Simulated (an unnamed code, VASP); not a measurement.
# Cross-check of BP between VASP and the unnamed code, part 2 of 3

Wanted: the spread between two codes on one cell, functional and k mesh. The cell is taken from a series of runs on this material, whose earlier steps may have relaxed, scaled, displaced or heated it; both programs get it as it stands.

VASP 6.6.1 and the unnamed code.

So far: The starting structure; VASP: zone-centre phonons, RPBE, pair 1.

## 3. The unnamed code: zone-centre phonons, RPBE, pair 1

Level of this step: the unnamed code beside VASP: Kohn-Sham DFT, plane waves, RPBE (unnamed code).

The unnamed code runs on its default PAW (the set named soft_2) files.

The same cell, functional and mesh now go to the unnamed code, which takes its cutoff from its data sets.

The input, input.yaml:

```yaml
crystal:
  lattice:
    - [0.0, 2.2759982044, 2.2759982044]
    - [2.2759982044, 0.0, 2.2759982044]
    - [2.2759982044, 2.2759982044, 0.0]
  atoms:
    - { symbol: B, position: [0.0, 0.0, 0.0] }
    - { symbol: P, position: [0.25, 0.25, 0.25] }
kpoints:
  mp_grid: { grid: [10, 10, 10] }
hamiltonian:
  xc: rpbe
scf:
  occupations: { method: fixed }
output:
  eigenvalues: true
phonons:
  method: dfpt
  dielectric: true
  rigid_motions: translations
```

Command:

```bash
dft run input.yaml --threads 4 --pin off --max-ram 7168MiB --backend cpu --events-out ev --progress --plain --runs-dir out
```

Numbers of over 12 decimals in the logs are rounded to 6 here.

Log:

```text
Engine: dft, aarch64-unknown-linux-gnu
Pseudopotentials: kind: paw
Pseudopotential: B, paw, valence charge 3, recommended cutoff 420 eV (normal), B.paw
Pseudopotential: P, paw, valence charge 5, recommended cutoff 420 eV (normal), P.paw
Functional definition: RPBE
  parameter kappa = 0.804
  parameter beta = 0.066725
  exchange = rpbe_x(kappa = kappa, mu = beta*pi^2/3)
  correlation = pbe_c(beta = beta)
Crystal: 2 atoms, lattice volume = 23.580 Å³
Basis set: ecut = 420 eV, 459 PW (Γ), exchange–correlation on 48×48×48 points (8 copies of the dense FFT grid, shifted against one another)
Bands: 8, of which v1, the nominal top of the filled ones, is band 4 counted from 1 (3 counted from 0)
Symmetry: 24 space group operations
k-points: 171 of 1000 (irreducible under 4 space group operations, time reversal used)
Non-local potential: B, projectors of the file, l = 0: 2, l = 1: 2, l = 2: 1
Non-local potential: P, projectors of the file, l = 0: 2, l = 1: 2, l = 2: 2
PAW form: soft (Blöchl's): semilocal exchange-correlation on the pseudo side does not see the compensation charge
PAW frozen core: B, regenerated for the run's functional, and the local potential with it (the file was generated under x = pbe(κ = 0.804, μ = 0.219515), c = pbe(β = 0.066725))
PAW frozen core: P, regenerated for the run's functional, and the local potential with it (the file was generated under x = pbe(κ = 0.804, μ = 0.219515), c = pbe(β = 0.066725))
PAW one-centre angular grid: B, 110 points (default); XC on 64 Gauss nodes
PAW one-centre angular grid: P, 110 points (default); XC on 64 Gauss nodes
Initial density: superposition of atomic densities (neutral atoms: chi_scale 0, normalization atom), corrected by the library's trained network
Initial wavefunctions: pseudopotential atomic-orbital guess
Functional: x = rpbe, c = pbe(β = 0.066725)
SCF iter   1: F=—  HF=-916.753719 eV  |F-HF|=—  |Δ(HF+E_count)|=         —  Δρ=2.72e-3  dr2=1.12e-3  ethr=1.77e-3  ⟨swp⟩=5.1  Hψ=10000  notcnv=0  defer=323
preconditioner: auto → none  [insulator: Δε(μ)=1.264 eV  Ē_g=12.771 eV  n_scr=0 (ndim 8)  ℏωp=21.6 eV  f_vac=0.000  ε∞_Penn≈3.9]
SCF iter   2: F=—  HF=-916.753618 eV  |F-HF|=—  |Δ(HF+E_count)|=   1.01e-4  Δρ=1.27e-3  dr2=2.56e-4  ethr=1.39e-5  ⟨swp⟩=2.5  Hψ=3734  notcnv=0  defer=332
SCF iter   3: F=—  HF=-916.753598 eV  |F-HF|=—  |Δ(HF+E_count)|=   2.00e-5  Δρ=5.10e-4  dr2=2.62e-5  ethr=3.20e-6  ⟨swp⟩=2.9  Hψ=2394  notcnv=0  defer=331
SCF iter   4: F=—  HF=-916.753613 eV  |F-HF|=—  |Δ(HF+E_count)|=   1.56e-5  Δρ=1.13e-4  dr2=2.52e-6  ethr=3.28e-7  ⟨swp⟩=2.6  Hψ=2104  notcnv=0  defer=313
SCF iter   5: F=—  HF=-916.753614 eV  |F-HF|=—  |Δ(HF+E_count)|=   5.49e-7  Δρ=2.81e-5  dr2=2.47e-7  ethr=3.15e-8  ⟨swp⟩=2.0  Hψ=2006  notcnv=0  defer=297
SCF iter   6: F=—  HF=-916.753614 eV  |F-HF|=—  |Δ(HF+E_count)|=   3.30e-7  Δρ=3.76e-6  dr2=4.32e-9  ethr=3.09e-9  ⟨swp⟩=2.1  Hψ=2005  notcnv=0  defer=295
SCF iter   7: F=-916.753614 eV  HF=-916.753614 eV  |F-HF|=4.43e-12  |Δ(HF+E_count)|=  4.79e-10  Δρ=1.03e-7  dr2=1.31e-12  ethr=1.25e-12  ⟨swp⟩=9.3  Hψ=10587  notcnv=0
SCF 1 converged in 7 iterations: F = -916.753614 eV  dr2 = 1.31e-12
  greatest PAW one-centre occupation: 0.774 electrons in one spin orbital (limit 2), on the P atom at site 1 (counted from 0), in its partial waves of l = 0
NSCF: frozen V_eff on 2 k-points
DFPT response loops at Γ: preconditioner auto → none (the input reference at scf.mixing.eps_inf says where Resta's filter doesn't serve); β = 0.50; Broyden in place of MSR1
── the response to a field inside a basis, on 10×10×10 k-points: an SCF that follows is theirs, and a resumed run solves both again ──
Bands: 5, of which v1, the nominal top of the filled ones, is band 4 counted from 1 (3 counted from 0)
k-points: 110 of 1000 (irreducible under 6 space group operations, time reversal used)
Initial density: handed on by an earlier stage of this run
Initial wavefunctions: pseudopotential atomic-orbital guess (no wavefunctions were taken with the density)
Eigensolver: Dense (110 Hₖ)
SCF iter   1: F=—  HF=-916.754143 eV  |F-HF|=—  |Δ(HF+E_count)|=         —  Δρ=1.34e-4  dr2=5.61e-7  ethr=1.00e-1
preconditioner: auto → none  [insulator: Δε(μ)=1.497 eV  Ē_g=9.888 eV  n_scr=0 (ndim 8)  ℏωp=21.6 eV  f_vac=0.000  ε∞_Penn≈5.8]
SCF iter   2: F=—  HF=-916.754145 eV  |F-HF|=—  |Δ(HF+E_count)|=   1.94e-6  Δρ=6.96e-5  dr2=1.60e-7  ethr=7.01e-9
SCF iter   3: F=-916.754146 eV  HF=-916.754146 eV  |F-HF|=1.74e-8  |Δ(HF+E_count)|=   7.06e-7  Δρ=1.05e-5  dr2=2.83e-8  ethr=2.00e-9
SCF 1 converged in 3 iterations: F = -916.754146 eV  dr2 = 2.83e-8
DFPT response loops at Γ: mixed as the last ones told, above
SCF converged after 7 iterations
Free energy (F): -916.753614 eV
Harris-Foulkes:  -916.753614 eV  (|F-HF|=4.43e-12)
Internal energy: -916.753614 eV  (E = F + TS)
E sigma→0 (E₀):  -916.753614 eV
Fermi energy:    9.233787 eV
--- Per-component energies (eV) ---
  E_band       = 22.116094
  E_kinetic    = 121.091820
  E_local      = -67.443269  (includes V_loc(G=0)·N_el)
  E_nonlocal   = 43.969578
  E_hartree    = 17.151876
  E_xc         = -94.807237
  E_vxc        = -100.310614  (∫ρ·V_xc dr)
  E_paw        = -652.061565  (= ΣΔE_a)
  E_vpaw       = -9.495171  (= ΣTr[D̂ρ^β])
  E_aug_tail   = 0.000001  (compensation charges beyond the density's cutoff)
  E_ewald      = -284.613693
  E_core_change = -0.041125  (= ΣΔE_core)
  E_smearing   = -0.000000  (= −TS)
  E_closure    = 0.000000  (closes the sum)
  Σ components = -916.753614   (vs F -916.753614, Δ=0.00e0)
--- Band table (eV; the first three rows and the last of 171) ---
  k-point 0: bands = ["-6.1632", "9.2338", "9.2338", "9.2338", "12.6251", "12.6251", "12.6251", "16.5057"]
  k-point 1: bands = ["-5.9844", "7.9351", "8.9405", "8.9405", "13.0304", "13.0304", "13.0603", "17.0383"]
  k-point 2: bands = ["-5.4550", "5.6038", "8.3836", "8.3836", "13.2475", "13.7469", "13.7469", "18.2543"]
  k-point 170: bands = ["-1.3868", "1.2488", "3.3920", "4.6096", "14.1656", "15.4144", "17.0099", "17.5460"]
--- Phonons (Γ-DFPT): 2 representative perturbations + reference, on 171 of 1000 k-points (Σ response iterations 6) ---
  k mesh reduced under 4 symmetry operations, with k and −k counted as one. Each operation leaves every solved perturbation unchanged. A smaller set is not considered because the run solves the response to a homogeneous field
  ASR residual: 1.624e-5 → 0.000e0 eV/Å²; symmetrization residual: 2.422e-7 eV/Å²
  ASR residual per site (eV/Å²): 1.62e-5 1.19e-5
  Γ frequencies (cm⁻¹): 0.00 0.00 0.00 802.79 802.79 802.79
  ε∞ (high-frequency dielectric tensor):
        9.137974    -0.000000     0.000000
       -0.000000     9.137974     0.000000
        0.000000     0.000000     9.137974
  ε⁰ (static dielectric tensor: ions relaxed, cell fixed):
        9.227148    -0.000000     0.000000
       -0.000000     9.227148     0.000000
        0.000000     0.000000     9.227148
  ε⁰ − ε∞ (ionic part):
        0.089173     0.000000    -0.000000
        0.000000     0.089173     0.000000
       -0.000000     0.000000     0.089173
  softest optical mode at Γ: 802.79 cm⁻¹; the repairs (sum rule, projections) moved no ω² at Γ by more than (0.67 cm⁻¹)²
  Born effective charges Z* (e; rows j = field, columns β = displacement):
    site 0:
        -0.46977   -0.00000    0.00000
        -0.00000   -0.46977   -0.00000
         0.00000    0.00000   -0.46977
    site 1:
         0.46977    0.00000   -0.00000
         0.00000    0.46977    0.00000
        -0.00000   -0.00000    0.46977
  Z* charge neutrality: 1.896e-4 e pre-enforcement
  solved inside a basis spanned on kpoints, on 10×10×10 k-points, its susceptibility summed on 14×14×14: ε∞ is read to err by 2.8e-2, Z* by 5.6e-3 e (field_mesh: kpoints solves on kpoints); Z* is corrected for what the basis lacks
  optical modes at Γ without the LO–TO term, one row a degenerate level:
      ω (cm⁻¹)  modes    IR ((D/Å)²/amu)
        802.79      3             1.9061
  optical modes at Γ + LO–TO along q̂ = [1.0000, 0.0000, 0.0000]:
      ω (cm⁻¹)  modes    IR ((D/Å)²/amu)
        802.79      2             1.2707
        806.70      1             0.6354
  optical modes at Γ + LO–TO along q̂ = [0.0000, 1.0000, 0.0000]:
      ω (cm⁻¹)  modes    IR ((D/Å)²/amu)
        802.79      2             1.2707
        806.70      1             0.6354
  optical modes at Γ + LO–TO along q̂ = [0.0000, 0.0000, 1.0000]:
      ω (cm⁻¹)  modes    IR ((D/Å)²/amu)
        802.79      2             1.2707
        806.70      1             0.6354
```

Elapsed: 6.5 s, on 4 threads of Arm Neoverse V2, shared host; peak memory 0.45 GiB.

Reading the cycles: dr2 is the Hartree energy of the density residual (eV), the measure of convergence; HF is the Harris–Foulkes estimate of the energy, which meets the free energy F at convergence.

## 4. Comparison

Known differences besides the potentials themselves: fixed occupations in the unnamed code, narrow Gaussian smearing in VASP; VASP's response is taken on the typed mesh, the unnamed code refines its own for the field response alone; the cutoff is 420 eV in the unnamed code and 500 eV in VASP; the unnamed code makes its cores anew for this functional, VASP keeps those of its PBE data sets. Total energies have different zeros and are not compared.

Both answers:

| quantity | unnamed code | VASP | difference |
| --- | --- | --- | --- |
| ε∞ xx | 9.14 | 9.29 | -1.62 % |
| ε∞ yy | 9.14 | 9.29 | -1.62 % |
| ε∞ zz | 9.14 | 9.29 | -1.62 % |
| Born charge of B1 (mean of the diagonal) (e) | -0.47 | -0.46 | -0.01 |
| Born charge of P2 (mean of the diagonal) (e) | 0.47 | 0.46 | +0.01 |
| optical mode 1 to 3 (cm⁻¹) | 802.8 | 801.2 | +0.19 % |

Modes are paired by rising frequency, not by their patterns, so a pair may set unlike modes beside each other; they are those without the splitting of longitudinal modes.

## 5. VASP: zone-centre phonons, RPBE, pair 2

Second derivatives magnify differences that forces hide, and they need a tight electronic threshold. The cell compared in this pair holds 23.94 Å³, against 23.58 Å³ for the pair before.

The input, INCAR:

```
SYSTEM = BP
PREC = Accurate
ENCUT = 500
EDIFF = 1E-08
NELM = 120
ISMEAR = 0
SIGMA = 0.01
LREAL = .FALSE.
ALGO = Normal
GGA = RP
NBANDS = 10
LORBIT = 11
LWAVE = .FALSE.
LCHARG = .FALSE.
ISIF = 2
IBRION = 8
LEPSILON = .TRUE.
LASPH = .TRUE.
GGA_COMPAT = .FALSE.
EFERMI = MIDGAP
KPAR = 2
```

The input, POSCAR:

```
BP
1.0
    0.0000000000      2.2874933398      2.2874933398
    2.2874933398      0.0000000000      2.2874933398
    2.2874933398      2.2874933398      0.0000000000
B P
1 1
Direct
    0.0000000000      0.0000000000      0.0000000000
    0.2500000000      0.2500000000      0.2500000000
```

The input, KPOINTS:

```
Automatic mesh
0
Gamma
10 10 10
0 0 0
```

Potentials, in the order of the species: B and P (PBE family, release 64).

Command:

```bash
mpirun -np 2 vasp_std
```

Log:

```text
[banner, memory and clock lines left out]
running    2 mpi-ranks, on    1 nodes
[...]
[... a notice as in an earlier step ...]

 LDA part: xc-table for (Slater+PW92), standard interpolation
 POSCAR, INCAR and KPOINTS ok, starting setup
[...]
entering main loop
       N       E                     dE             d eps       ncg     rms          rms(c)
DAV:   1     0.992783105006E+01    0.99278E+01   -0.38336E+03   956   0.699E+02
DAV:   2    -0.122613539092E+02   -0.22189E+02   -0.20531E+02  1308   0.108E+02
DAV:   3    -0.128765057514E+02   -0.61515E+00   -0.61310E+00  1160   0.167E+01
DAV:   4    -0.128793701199E+02   -0.28644E-02   -0.28640E-02  1128   0.121E+00
[...]
DAV:  11    -0.122745299431E+02   -0.17729E-04   -0.25169E-05  1210   0.364E-02    0.234E-02
DAV:  12    -0.122745325182E+02   -0.25751E-05   -0.42412E-06  1090   0.147E-02    0.518E-03
DAV:  13    -0.122745325188E+02   -0.65404E-09   -0.56460E-08  1266   0.181E-03
   1 F= -.12274533E+02 E0= -.12274533E+02  d E =0.000000E+00
[...]
RMM:  13    -0.408416676972E-01    0.59080E-10   -0.15415E-06  3125   0.140E-05    0.206E-08
 first order change of Fermi-energy  -0.25414E+01
 force on displaced ion       1 direction 1 : -18.358   0.000   0.000
 Born effective charge ion    1 direction 1 :  -0.414   0.000   0.000
 Linear response progress:
  Degree of freedom:   2/  2
       N       E                     dE             d eps       ncg     rms          rms(c)
RMM:   1    -0.432791113712E-01   -0.43279E-01    0.56684E-03  7978   0.141E+00
RMM:   2    -0.403605206648E-01    0.29186E-02    0.10140E-03  5307   0.219E-01    0.149E-01
RMM:   3    -0.405370880963E-01   -0.17657E-03    0.45597E-05  5638   0.385E-02    0.848E-02
RMM:   4    -0.408012144613E-01   -0.26413E-03   -0.13661E-04  5523   0.408E-02    0.980E-03
[...]
RMM:  11    -0.407514259146E-01   -0.75106E-07    0.77313E-07  5991   0.193E-05    0.114E-06
RMM:  12    -0.407514212832E-01    0.46314E-08    0.86124E-07  5346   0.147E-05    0.633E-07
RMM:  13    -0.407514251115E-01   -0.38283E-08    0.84396E-07  3010   0.142E-05    0.264E-08
 first order change of Fermi-energy   0.25418E+01
 force on displaced ion       2 direction 1 : -18.354  -0.000  -0.000
 Born effective charge ion    2 direction 1 :   0.398   0.000   0.000
 Born effective charges drift removed
 Linear response finished
```

OUTCAR, selected parts (step 5):

```text
  Total       -0.0629904     -0.0629904     -0.0629904     -0.0000000     -0.0000000      0.0000000
  in kB       -4.2157529     -4.2157529     -4.2157529     -0.0000000     -0.0000000      0.0000000
  external PRESSURE =      -4.2157529 kB  Pullay stress =       0.0000000 kB

 POSITION                                       TOTAL-FORCE (eV/Angst)
 -----------------------------------------------------------------------------------
      0.00000      0.00000      0.00000         0.000000      0.000000      0.000000
      1.14375      1.14375      1.14375        -0.000000     -0.000000     -0.000000
 -----------------------------------------------------------------------------------
    total drift:                                0.000000      0.000000      0.000000

 MACROSCOPIC STATIC DIELECTRIC TENSOR (including local field effects in DFT)
 ------------------------------------------------------
           9.294069    -0.000000    -0.000000
          -0.000000     9.294069    -0.000000
           0.000000     0.000000     9.294069
 ------------------------------------------------------

 MACROSCOPIC STATIC DIELECTRIC TENSOR IONIC CONTRIBUTION
 ------------------------------------------------------
           0.068556     0.000000    -0.000000
           0.000000     0.068556    -0.000000
          -0.000000    -0.000000     0.068556
 ------------------------------------------------------

[... 1 part as in an earlier step ...]

[... 1 further part left out ...]
```

## 6. The unnamed code: zone-centre phonons, RPBE, pair 2

The same cell, functional and mesh now go to the unnamed code, which takes its cutoff from its data sets.

The cell is taken from a series of runs on this material, whose earlier steps may have relaxed, scaled, displaced or heated it; both programs get it as it stands.

input.yaml, the sections that differ from step 3:

```yaml
crystal:
  lattice:
    - [0.0, 2.2874933398, 2.2874933398]
    - [2.2874933398, 0.0, 2.2874933398]
    - [2.2874933398, 2.2874933398, 0.0]
  atoms:
    - { symbol: B, position: [0.0, 0.0, 0.0] }
    - { symbol: P, position: [0.25, 0.25, 0.25] }
# kpoints, hamiltonian, scf, output, phonons: as in step 3
```

Command:

```bash
dft run input.yaml --threads 4 --pin off --max-ram 7168MiB --backend cpu --events-out ev --progress --plain --runs-dir out
```

Log:

```text
[...]
Crystal: 2 atoms, lattice volume = 23.939 Å³
Basis set: ecut = 420 eV, 459 PW (Γ), exchange–correlation on 48×48×48 points (8 copies of the dense FFT grid, shifted against one another)
Bands: 8, of which v1, the nominal top of the filled ones, is band 4 counted from 1 (3 counted from 0)
Symmetry: 24 space group operations
k-points: 171 of 1000 (irreducible under 4 space group operations, time reversal used)
[...]
optical modes at Γ + LO–TO along q̂ = [1.0000, 0.0000, 0.0000]:
      ω (cm⁻¹)  modes    IR ((D/Å)²/amu)
[...]
optical modes at Γ + LO–TO along q̂ = [0.0000, 1.0000, 0.0000]:
      ω (cm⁻¹)  modes    IR ((D/Å)²/amu)
        790.74      2             1.0182
        793.87      1             0.5091
  optical modes at Γ + LO–TO along q̂ = [0.0000, 0.0000, 1.0000]:
      ω (cm⁻¹)  modes    IR ((D/Å)²/amu)
        790.74      2             1.0182
        793.87      1             0.5091
[key lines of the parts left out:]
SCF converged after 7 iterations
Free energy (F): -916.756296 eV
Fermi energy:    9.029530 eV
```

It took 6.5 s on 4 threads of Arm Neoverse V2, shared host; peak memory 0.45 GiB.

## 7. Comparison

The two programs side by side:

| quantity | unnamed code | VASP | difference |
| --- | --- | --- | --- |
| ε∞ xx | 9.14 | 9.29 | -1.61 % |
| ε∞ yy | 9.14 | 9.29 | -1.61 % |
| ε∞ zz | 9.14 | 9.29 | -1.61 % |
| Born charge of B1 (mean of the diagonal) (e) | -0.42 | -0.41 | -0.01 |
| Born charge of P2 (mean of the diagonal) (e) | 0.42 | 0.41 | +0.01 |
| optical mode 1 to 3 (cm⁻¹) | 790.7 | 789.2 | +0.19 % |

Modes are paired by rising frequency, not by their patterns, so a pair may set unlike modes beside each other; they are those without the splitting of longitudinal modes.

## 8. The unnamed code: zone-centre phonons, RPBE, pair 3

Second derivatives magnify differences that forces hide, and they need a tight electronic threshold. The cell compared in this pair holds 24.30 Å³, against 23.94 Å³ for the pair before.

The cell is taken from a series of runs on this material, whose earlier steps may have relaxed, scaled, displaced or heated it; both programs get it as it stands.

input.yaml, the sections that differ from step 6:

```yaml
crystal:
  lattice:
    - [0.0, 2.298874091, 2.298874091]
    - [2.298874091, 0.0, 2.298874091]
    - [2.298874091, 2.298874091, 0.0]
  atoms:
    - { symbol: B, position: [0.0, 0.0, 0.0] }
    - { symbol: P, position: [0.25, 0.25, 0.25] }
# kpoints, hamiltonian, scf, output, phonons: as in step 6
```

Log:

```text
[...]
Crystal: 2 atoms, lattice volume = 24.298 Å³
Basis set: ecut = 420 eV, 531 PW (Γ), exchange–correlation on 48×48×48 points (8 copies of the dense FFT grid, shifted against one another)
Bands: 8, of which v1, the nominal top of the filled ones, is band 4 counted from 1 (3 counted from 0)
Symmetry: 24 space group operations
k-points: 171 of 1000 (irreducible under 4 space group operations, time reversal used)
[...]
optical modes at Γ + LO–TO along q̂ = [1.0000, 0.0000, 0.0000]:
      ω (cm⁻¹)  modes    IR ((D/Å)²/amu)
[...]
optical modes at Γ + LO–TO along q̂ = [0.0000, 1.0000, 0.0000]:
      ω (cm⁻¹)  modes    IR ((D/Å)²/amu)
        779.01      2             0.7979
        781.46      1             0.3990
  optical modes at Γ + LO–TO along q̂ = [0.0000, 0.0000, 1.0000]:
      ω (cm⁻¹)  modes    IR ((D/Å)²/amu)
        779.01      2             0.7979
        781.46      1             0.3990
[key lines of the parts left out:]
SCF converged after 7 iterations
Free energy (F): -916.753740 eV
Fermi energy:    8.829984 eV
```

Run time: 6.5 s. Hardware: 4 threads of Arm Neoverse V2, shared host; peak memory 0.41 GiB.

(Part 2 of 3 ends here.)

[Lines on the potential files, build, host, timing and source positions are cut from VASP's logs without a mark.]

[Logs are printed without paths, hosts, clocks, repeated set-up lines and the standing remarks that a program may print on its own settings, such as how far it seeks lower states.]

[Hosts, paths, dates, database ids (printed as entryN), source tags and the programs' standing remarks are cut or masked in the printed files.]

[VASP runs that did not converge can be left out without a line of their own.]
